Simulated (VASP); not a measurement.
# LaS: cell size and functional

Which functional gives which lattice for LaS? The starting structure is a measured crystal structure from the Crystallography Open Database.

Method: Kohn-Sham DFT with plane waves and PAW; PBEsol, LDA, PBE, PBEsol + D3(BJ), r2SCAN, r2SCAN + rVV10, vdW-DF-cx and PBEsol + D4, in VASP 6.6.1.

## (1) Set-up

The structure is cubic, space group Fm-3m (No. 225). Conventional cell: a = 5.854 Å, b = 5.854 Å, c = 5.854 Å, α = 90.00°, β = 90.00°, γ = 90.00°. Nearest to La lie 6 S at 2.93 Å. Nearest to S lie 6 La at 2.93 Å. Farther neighbours and most contacts between anions are not listed.

As a file:

```cif
data_structure
_symmetry_space_group_name_H-M 'Fm-3m'
_symmetry_Int_Tables_number 225
_cell_length_a 5.8540
_cell_length_b 5.8540
_cell_length_c 5.8540
_cell_angle_alpha 90.000
_cell_angle_beta 90.000
_cell_angle_gamma 90.000
_cell_volume 200.61
loop_
_atom_site_label
_atom_site_type_symbol
_atom_site_symmetry_multiplicity
_atom_site_Wyckoff_symbol
_atom_site_fract_x
_atom_site_fract_y
_atom_site_fract_z
_atom_site_occupancy
La1 La 4 a 0.00000 0.00000 0.00000 1
S1 S 4 b 0.50000 0.00000 0.00000 1
```

## (2) Relaxation with PBEsol

PBEsol restores the gradient expansion of exchange and is tuned for the cells of solids.

The input, INCAR:

```
SYSTEM = LaS
PREC = Accurate
ENCUT = 450
EDIFF = 1E-06
NELM = 100
ISMEAR = 1
SIGMA = 0.15
LREAL = .FALSE.
ALGO = Normal
GGA = PS
NBANDS = 14
LORBIT = 11
LWAVE = .FALSE.
LCHARG = .FALSE.
KPAR = 2
IBRION = 2
NSW = 50
ISIF = 3
EDIFFG = -0.01
```

The input, POSCAR:

```
LaS
1.0
    0.0000000000      2.9270000000      2.9270000000
    2.9270000000      0.0000000000      2.9270000000
    2.9270000000      2.9270000000      0.0000000000
La S
1 1
Direct
    0.0000000000      0.0000000000      0.0000000000
    0.5000000000      0.5000000000      0.5000000000
```

The input, KPOINTS:

```
Automatic mesh
0
Gamma
14 14 14
0 0 0
```

PAW data sets: La and S (PBE family, release 64).

Started as:

```sh
> mpirun -np 2 vasp_std
```

Log:

```text
[banner, memory and clock lines left out]
running    2 mpi-ranks, on    1 nodes
 distrk:  each k-point on    1 cores,    2 groups
 distr:  one band on    1 cores,    1 groups

 POSCAR found type information on POSCAR LaS
 POSCAR found :  2 types and       2 ions
|                                                                             |
|               ----> ADVICE to this user running VASP <----                  |
|                                                                             |
|     You enforced a specific xc type in the INCAR file but a different       |
|     [... a line on the potential file left out ...]
|     I HOPE YOU KNOW WHAT YOU ARE DOING!                                     |
|                                                                             |

 LDA part: xc-table for (Slater+PW92), standard interpolation
 POSCAR, INCAR and KPOINTS ok, starting setup
 FFT: planning ... GRIDC
 FFT: planning ... GRID_SOFT
 FFT: planning ... GRID
 WAVECAR not read
 entering main loop
       N       E                     dE             d eps       ncg     rms          rms(c)
DAV:   1     0.139850848462E+03    0.13985E+03   -0.55944E+03  2952   0.141E+03
DAV:   2     0.185006933460E+01   -0.13800E+03   -0.13086E+03  3844   0.228E+02
DAV:   3    -0.133930331707E+02   -0.15243E+02   -0.14568E+02  4370   0.106E+02
DAV:   4    -0.142935170391E+02   -0.90048E+00   -0.77637E+00  5046   0.201E+01
DAV:   5    -0.143516014125E+02   -0.58084E-01   -0.57918E-01  4556   0.461E+00    0.459E+00
DAV:   6    -0.142050891247E+02    0.14651E+00   -0.42429E-01  4442   0.323E+00    0.312E+00
DAV:   7    -0.141879391500E+02    0.17150E-01   -0.98366E-02  5114   0.224E+00    0.132E+00
DAV:   8    -0.141883272700E+02   -0.38812E-03   -0.24279E-02  4614   0.139E+00    0.233E-01
DAV:   9    -0.141884944587E+02   -0.16719E-03   -0.58488E-03  5572   0.704E-01    0.120E-01
DAV:  10    -0.141888363512E+02   -0.34189E-03   -0.12224E-03  4160   0.295E-01    0.446E-02
DAV:  11    -0.141888870865E+02   -0.50735E-04   -0.90357E-04  5752   0.251E-01    0.432E-02
DAV:  12    -0.141889147361E+02   -0.27650E-04   -0.85415E-05  4616   0.766E-02    0.263E-02
DAV:  13    -0.141889285367E+02   -0.13801E-04   -0.37214E-05  4550   0.403E-02    0.168E-02
DAV:  14    -0.141889321144E+02   -0.35778E-05   -0.44426E-05  4636   0.582E-02    0.802E-03
DAV:  15    -0.141889323225E+02   -0.20811E-06   -0.26909E-06  4206   0.148E-02
   1 F= -.14188932E+02 E0= -.14188878E+02  d E =-.141889E+02
 curvature:   0.00 expect dE= 0.000E+00 dE for cont linesearch  0.000E+00
 trial: gam= 0.00000 g(F)=  0.186E-60 g(S)=  0.353E-01 ort = 0.000E+00 (trialstep = 0.100E+01)
 search vector abs. value=  0.353E-01
 bond charge predicted
       N       E                     dE             d eps       ncg     rms          rms(c)
DAV:   1    -0.144007501672E+02   -0.21182E+00   -0.66026E+00  3902   0.250E+01    0.300E+00
DAV:   2    -0.142354835597E+02    0.16527E+00   -0.47422E-01  4778   0.975E+00    0.114E+00
DAV:   3    -0.141886200725E+02    0.46863E-01   -0.22722E-01  4940   0.447E+00    0.617E-01
DAV:   4    -0.141893619930E+02   -0.74192E-03   -0.15280E-02  4926   0.131E+00    0.213E-01
DAV:   5    -0.141894968187E+02   -0.13483E-03   -0.36859E-03  5422   0.537E-01    0.137E-01
DAV:   6    -0.141896453165E+02   -0.14850E-03   -0.52849E-04  5346   0.134E-01    0.490E-02
DAV:   7    -0.141896308321E+02    0.14484E-04   -0.13258E-04  4892   0.106E-01    0.359E-02
DAV:   8    -0.141896390526E+02   -0.82204E-05   -0.16641E-05  4050   0.353E-02    0.171E-02
DAV:   9    -0.141896411692E+02   -0.21166E-05   -0.77877E-06  5240   0.180E-02    0.965E-03
DAV:  10    -0.141896437562E+02   -0.25870E-05   -0.11607E-05  3844   0.246E-02    0.345E-03
DAV:  11    -0.141896438572E+02   -0.10096E-06   -0.10950E-06  3340   0.135E-02
   2 F= -.14189644E+02 E0= -.14189618E+02  d E =-.711535E-03
 trial-energy change:   -0.000712  1 .order    0.000088   -0.035264    0.035441
 step:   0.5157(harm=  0.4987)  dis= 0.00000  next Energy=   -14.198135 (dE=-0.920E-02)
 bond charge predicted
       N       E                     dE             d eps       ncg     rms          rms(c)
DAV:   1    -0.142490568486E+02   -0.59413E-01   -0.15375E+00  3788   0.117E+01    0.140E+00
DAV:   2    -0.142076214946E+02    0.41435E-01   -0.16175E-01  5050   0.521E+00    0.522E-01
DAV:   3    -0.141980693424E+02    0.95522E-02   -0.39862E-02  4938   0.170E+00    0.200E-01
DAV:   4    -0.141981222615E+02   -0.52919E-04   -0.15446E-03  5484   0.251E-01    0.142E-01
DAV:   5    -0.141981579947E+02   -0.35733E-04   -0.30269E-04  5356   0.123E-01    0.537E-02
DAV:   6    -0.141981785129E+02   -0.20518E-04   -0.14257E-04  4628   0.988E-02    0.935E-03
DAV:   7    -0.141981814775E+02   -0.29646E-05   -0.26047E-05  5566   0.410E-02    0.914E-03
DAV:   8    -0.141981827538E+02   -0.12764E-05   -0.36149E-06  3792   0.143E-02    0.445E-03
DAV:   9    -0.141981834285E+02   -0.67466E-06   -0.17125E-06  3372   0.990E-03
   3 F= -.14198183E+02 E0= -.14198148E+02  d E =-.925111E-02
 curvature:  -0.25 expect dE=-0.196E-06 dE for cont linesearch -0.196E-06
 trial: gam=-0.00470 g(F)=  0.167E-66 g(S)=  0.785E-06 ort = 0.166E-03 (trialstep = 0.903E+00)
 search vector abs. value=  0.117E-09
 reached required accuracy - stopping structural energy minimisation
```

It took 3.4 min on 2 MPI ranks of AMD EPYC 7R43, shared host; peak memory 0.4 GiB; 6.7 min of CPU time.

The logs omit lines about the potential files and the build; timing stands in the text.

Parts of OUTCAR (step 2):

```text
ion  position               nearest neighbor table
   1  0.000  0.000  0.000-   2 2.93   2 2.93   2 2.93   2 2.93   2 2.93   2 2.93
   2  0.500  0.500  0.500-   1 2.93   1 2.93   1 2.93   1 2.93   1 2.93   1 2.93

  LATTYP: Found a face centered cubic cell.
 ALAT       =     5.8540000000

 Subroutine GETGRP returns: Found 48 space group operations
 (whereof 48 operations were pure point group operations)

The static configuration has the point symmetry O_h .

 Found    104 irreducible k-points:

   k-points           NKPTS =    104   k-points in BZ     NKDIM =    104   number of bands    NBANDS=     14

   dimension x,y,z NGX =    30 NGY =   30 NGZ =   30
   dimension x,y,z NGXF=    60 NGYF=   60 NGZF=   60

   ENCUT  =  450.0 eV  33.07 Ry    5.75 a.u.   7.16  7.16  7.16*2*pi/ulx,y,z

   NELECT =      17.0000    total number of electrons

 k-points in reciprocal lattice and weights: Automatic mesh
   0.00000000  0.00000000  0.00000000       0.000
   0.07142857  0.00000000  0.00000000       0.003
   0.14285714  0.00000000  0.00000000       0.003
   0.21428571  0.00000000  0.00000000       0.003
   0.28571429  0.00000000  0.00000000       0.003
   0.35714286  0.00000000  0.00000000       0.003
   0.42857143  0.00000000  0.00000000       0.003
   0.50000000  0.00000000  0.00000000       0.001
   0.07142857  0.07142857  0.00000000       0.002
[...]
-0.28571429  0.42857143  0.21428571       0.009
  -0.28571429  0.50000000  0.21428571       0.004

 average (electrostatic) potential at core
       1 -95.0756       2 -83.3892

 E-fermi :   9.0267

 k-point     1 :       0.0000    0.0000    0.0000
  band No.  band energies     occupation
    ...
      4      -7.4019      2.00000
      5      -4.8687      2.00000
      6       5.8037      2.00000
      7       5.8037      2.00000
      8       5.8037      2.00000
      9       9.1950     -0.06720
     10       9.1950     -0.06720
     11       9.1950     -0.06720
     12      10.2083     -0.00000
     13      10.2083     -0.00000
    ...

 k-point     2 :       0.0714    0.0000    0.0000
  band No.  band energies     occupation
    ...
      4      -7.4051      2.00000
      5      -4.7527      2.00000
      6       5.6124      2.00000
      7       5.6856      2.00000
      8       5.6856      2.00000
      9       9.1668     -0.03367
     10       9.2739     -0.04176
     11       9.2739     -0.04176
     12      10.3513     -0.00000
     13      10.3513     -0.00000
    ...

 k-point     3 :       0.1429    0.0000    0.0000
  band No.  band energies     occupation
    ...
      4      -7.4140      2.00000
      5      -4.4637      2.00000
      6       5.1437      2.00000
      7       5.3944      2.00000
      8       5.3944      2.00000
      9       9.1427      0.03438
     10       9.4950     -0.00009
     11       9.4950     -0.00009
     12      10.6559     -0.00000
     13      10.6559     -0.00000
    ...

  Total       -0.0032941     -0.0032941     -0.0032941      0.0000000      0.0000000      0.0000000
  in kB       -0.1080218     -0.1080218     -0.1080218      0.0000000      0.0000000      0.0000000
  external PRESSURE =      -0.1080218 kB  Pullay stress =       0.0000000 kB

  energy-cutoff  :      450.00
  volume of cell :       48.86
      direct lattice vectors                 reciprocal lattice vectors
     0.000000000  2.901582797  2.901582797    -0.172319742  0.172319742  0.172319742
     2.901582797  0.000000000  2.901582797     0.172319742 -0.172319742  0.172319742
     2.901582797  2.901582797 -0.000000000     0.172319742  0.172319742 -0.172319742

 POSITION                                       TOTAL-FORCE (eV/Angst)
 -----------------------------------------------------------------------------------
      0.00000      0.00000      0.00000         0.000000      0.000000      0.000000
      2.90158      2.90158      2.90158         0.000000      0.000000     -0.000000
 -----------------------------------------------------------------------------------
    total drift:                               -0.000000      0.000000      0.000000

  FREE ENERGIE OF THE ION-ELECTRON SYSTEM (eV)
  ---------------------------------------------------
  free  energy   TOTEN  =       -14.1981834285 eV

  energy  without entropy=      -14.1980757554  energy(sigma->0) =      -14.19814754

 reached required accuracy - stopping structural energy minimisation

 total charge
# of ion       s       p       d       f       tot
--------------------------------------------------
    1        2.022   5.634   0.762   0.180   8.598
    2        1.318   2.421   0.000   0.000   3.740
--------------------------------------------------
tot          3.340   8.055   0.762   0.180  12.338

[... 3 further parts left out ...]
```

CONTCAR:

```
LaS
   1.00000000000000
     0.0000000000000000    2.9015827972735231    2.9015827972735231
     2.9015827972735231    0.0000000000000000    2.9015827972735231
     2.9015827972735231    2.9015827972735231   -0.0000000000000000
  La              S
     1     1
Direct
     0.0000000000000000    0.0000000000000000    0.0000000000000000
     0.5000000000000000    0.5000000000000000    0.5000000000000000
```

This run has no spin polarisation. Its electron count is odd, so without a moment it is a metal by construction. The PAW data sets were made with PBE, which is usual practice but a small mismatch for other functionals. The run keeps the 48 symmetry operations of its start, so it cannot find a distortion of lower symmetry.

With PBEsol the relaxed cell holds 24.429 Å³ an atom, -2.58 % against the measured cell, with a = 5.803 Å.

## (3) Relaxation with LDA

LDA, the lowest rung, knows the local density alone. This run starts from the cell of an earlier relaxation, which isn't shown; the restart sets up the plane waves anew.

Edit INCAR of step 2 so:

```diff
@@ -9,3 +9,3 @@
 ALGO = Normal
-GGA = PS
+GGA = CA
 NBANDS = 14
```

The input, POSCAR:

```
LaS
1.0
    0.0000000000      2.8835598325      2.8835598325
    2.8835598325      0.0000000000      2.8835598325
    2.8835598325      2.8835598325      0.0000000000
La S
1 1
Direct
    0.0000000000      0.0000000000      0.0000000000
    0.5000000000      0.5000000000      0.5000000000
```

KPOINTS is that of step 2.

The projector-augmented-wave data sets are La and S (LDA family, release 64).

Started as:

```sh
> mpirun -np 2 vasp_std
```

Log:

```text
[banner, memory and clock lines left out]
running    2 mpi-ranks, on    1 nodes
[...]
LDA part: xc-table for (Slater(with rela. corr.)+CA(PZ))
 , standard interpolation
 POSCAR, INCAR and KPOINTS ok, starting setup
[...]
entering main loop
       N       E                     dE             d eps       ncg     rms          rms(c)
DAV:   1     0.136387238855E+03    0.13639E+03   -0.55670E+03  2944   0.145E+03
DAV:   2     0.199379517851E+01   -0.13439E+03   -0.12758E+03  3776   0.231E+02
DAV:   3    -0.141095061300E+02   -0.16103E+02   -0.15391E+02  4440   0.106E+02
DAV:   4    -0.149749476022E+02   -0.86544E+00   -0.77121E+00  5104   0.206E+01
[...]
DAV:  11    -0.148108800617E+02    0.53186E-07   -0.31001E-05  4848   0.533E-02    0.172E-02
DAV:  12    -0.148108787852E+02    0.12765E-05   -0.83696E-06  4926   0.288E-02    0.426E-03
DAV:  13    -0.148108788113E+02   -0.26130E-07   -0.50505E-07  3088   0.555E-03
   1 F= -.14810879E+02 E0= -.14810816E+02  d E =-.148109E+02
[...]
reached required accuracy - stopping structural energy minimisation
```

Elapsed: 62 s, on 2 MPI ranks; peak memory 0.33 GiB; 2 min of CPU time.

OUTCAR, selected parts (step 3):

```text
  Total       -0.0092175     -0.0092175     -0.0092175     -0.0000000     -0.0000000      0.0000000
  in kB       -0.3079679     -0.3079679     -0.3079679     -0.0000000     -0.0000000      0.0000000
  external PRESSURE =      -0.3079679 kB  Pullay stress =       0.0000000 kB

 POSITION                                       TOTAL-FORCE (eV/Angst)
 -----------------------------------------------------------------------------------
      0.00000      0.00000      0.00000         0.000000     -0.000000     -0.000000
      2.88356      2.88356      2.88356        -0.000000      0.000000      0.000000
 -----------------------------------------------------------------------------------
    total drift:                                0.000000      0.000000      0.000000

  FREE ENERGIE OF THE ION-ELECTRON SYSTEM (eV)
  ---------------------------------------------------
  free  energy   TOTEN  =       -14.8108788113 eV

  energy  without entropy=      -14.8106905221  energy(sigma->0) =      -14.81081605

[... 2 parts as in an earlier step ...]

[... 2 further parts left out ...]
[key lines of the parts left out:]
E-fermi :   9.1123
```

With LDA the relaxed cell holds 23.977 Å³ an atom, -4.39 % against the measured cell, with a = 5.767 Å. That is -1.85 % from PBEsol.

## (4) Relaxation with PBE

PBE, the usual starting point, adds the gradient of the density.

Edit INCAR of step 3 so:

```diff
@@ -9,3 +9,3 @@
 ALGO = Normal
-GGA = CA
+GGA = PE
 NBANDS = 14
```

The input, POSCAR:

```
LaS
1.0
    0.0000000000      2.9270000000      2.9270000000
    2.9270000000      0.0000000000      2.9270000000
    2.9270000000      2.9270000000      0.0000000000
La S
1 1
Direct
    0.0000000000      0.0000000000      0.0000000000
    0.5000000000      0.5000000000      0.5000000000
```

KPOINTS is that of step 3.

The projector-augmented-wave data sets are La and S (PBE family, release 64).

Started as:

```sh
> mpirun -np 2 vasp_std
```

Log:

```text
[banner, memory and clock lines left out]
running    2 mpi-ranks, on    1 nodes
[...]
LDA part: xc-table for (Slater+PW92), standard interpolation
 POSCAR, INCAR and KPOINTS ok, starting setup
[...]
entering main loop
       N       E                     dE             d eps       ncg     rms          rms(c)
DAV:   1     0.141418653775E+03    0.14142E+03   -0.56122E+03  2952   0.141E+03
DAV:   2     0.300992709179E+01   -0.13841E+03   -0.13120E+03  3844   0.228E+02
DAV:   3    -0.124474559065E+02   -0.15457E+02   -0.14847E+02  4284   0.106E+02
DAV:   4    -0.134462898635E+02   -0.99883E+00   -0.84006E+00  5084   0.205E+01
[...]
DAV:  10    -0.133432672428E+02    0.14120E-03   -0.64911E-04  4544   0.169E-01    0.371E-02
DAV:  11    -0.133432589142E+02    0.83285E-05   -0.27358E-04  5068   0.139E-01    0.336E-02
DAV:  12    -0.133432596920E+02   -0.77771E-06   -0.58385E-06  4050   0.207E-02
   1 F= -.13343260E+02 E0= -.13343180E+02  d E =-.133433E+02
[...]
DAV:   7    -0.133438001611E+02    0.51701E-06   -0.40953E-06  4144   0.180E-02
   2 F= -.13343800E+02 E0= -.13343692E+02  d E =-.540469E-03
 trial-energy change:   -0.000540  1 .order   -0.000579   -0.006909    0.005751
 step:   0.5412(harm=  0.5458)  dis= 0.00000  next Energy=   -13.345123 (dE=-0.186E-02)
[...]
N       E                     dE             d eps       ncg     rms          rms(c)
DAV:   1    -0.133539573306E+02   -0.10157E-01   -0.26730E-01  3950   0.485E+00    0.590E-01
DAV:   2    -0.133467495599E+02    0.72078E-02   -0.22907E-02  4928   0.202E+00    0.220E-01
DAV:   3    -0.133450943105E+02    0.16552E-02   -0.78635E-03  4954   0.764E-01    0.110E-01
DAV:   4    -0.133451091844E+02   -0.14874E-04   -0.33311E-04  5174   0.156E-01    0.597E-02
DAV:   5    -0.133451271648E+02   -0.17980E-04   -0.87563E-05  5310   0.673E-02    0.193E-02
DAV:   6    -0.133451298201E+02   -0.26553E-05   -0.37062E-05  4918   0.659E-02    0.109E-02
DAV:   7    -0.133451270120E+02    0.28082E-05   -0.48754E-06  3744   0.237E-02    0.246E-03
DAV:   8    -0.133451268878E+02    0.12420E-06   -0.61370E-07  3048   0.940E-03
   3 F= -.13345127E+02 E0= -.13345033E+02  d E =-.186720E-02
[...]
reached required accuracy - stopping structural energy minimisation
```

It took 2.5 min on 2 MPI ranks; peak memory 0.4 GiB.

Parts of OUTCAR (step 4):

```text
  Total       -0.0018662     -0.0018662     -0.0018662     -0.0000000     -0.0000000      0.0000000
  in kB       -0.0589010     -0.0589010     -0.0589010     -0.0000000     -0.0000000      0.0000000
  external PRESSURE =      -0.0589010 kB  Pullay stress =       0.0000000 kB

 POSITION                                       TOTAL-FORCE (eV/Angst)
 -----------------------------------------------------------------------------------
      0.00000      0.00000     -0.00000         0.000000      0.000000      0.000000
      2.93881      2.93881      2.93881        -0.000000     -0.000000     -0.000000
 -----------------------------------------------------------------------------------
    total drift:                               -0.000000      0.000000      0.000000

  FREE ENERGIE OF THE ION-ELECTRON SYSTEM (eV)
  ---------------------------------------------------
  free  energy   TOTEN  =       -13.3451268878 eV

  energy  without entropy=      -13.3448439410  energy(sigma->0) =      -13.34503257

[... 2 parts as in an earlier step ...]

[... 2 further parts left out ...]
[key lines of the parts left out:]
E-fermi :   8.8228
```

With PBE the relaxed cell holds 25.381 Å³ an atom, +1.21 % against the measured cell, with a = 5.878 Å. That is +3.90 % from PBEsol.

[end of part 1 of 2]

[Lines on the potential files, build, host, timing and source positions are cut from VASP's logs without a mark.]

[Logs are printed without paths, hosts, clocks, repeated set-up lines and the standing remarks that a program may print on its own settings, such as how far it seeks lower states.]

[Hosts, paths, dates, database ids (printed as entryN), source tags and the programs' standing remarks are cut or masked in the printed files.]
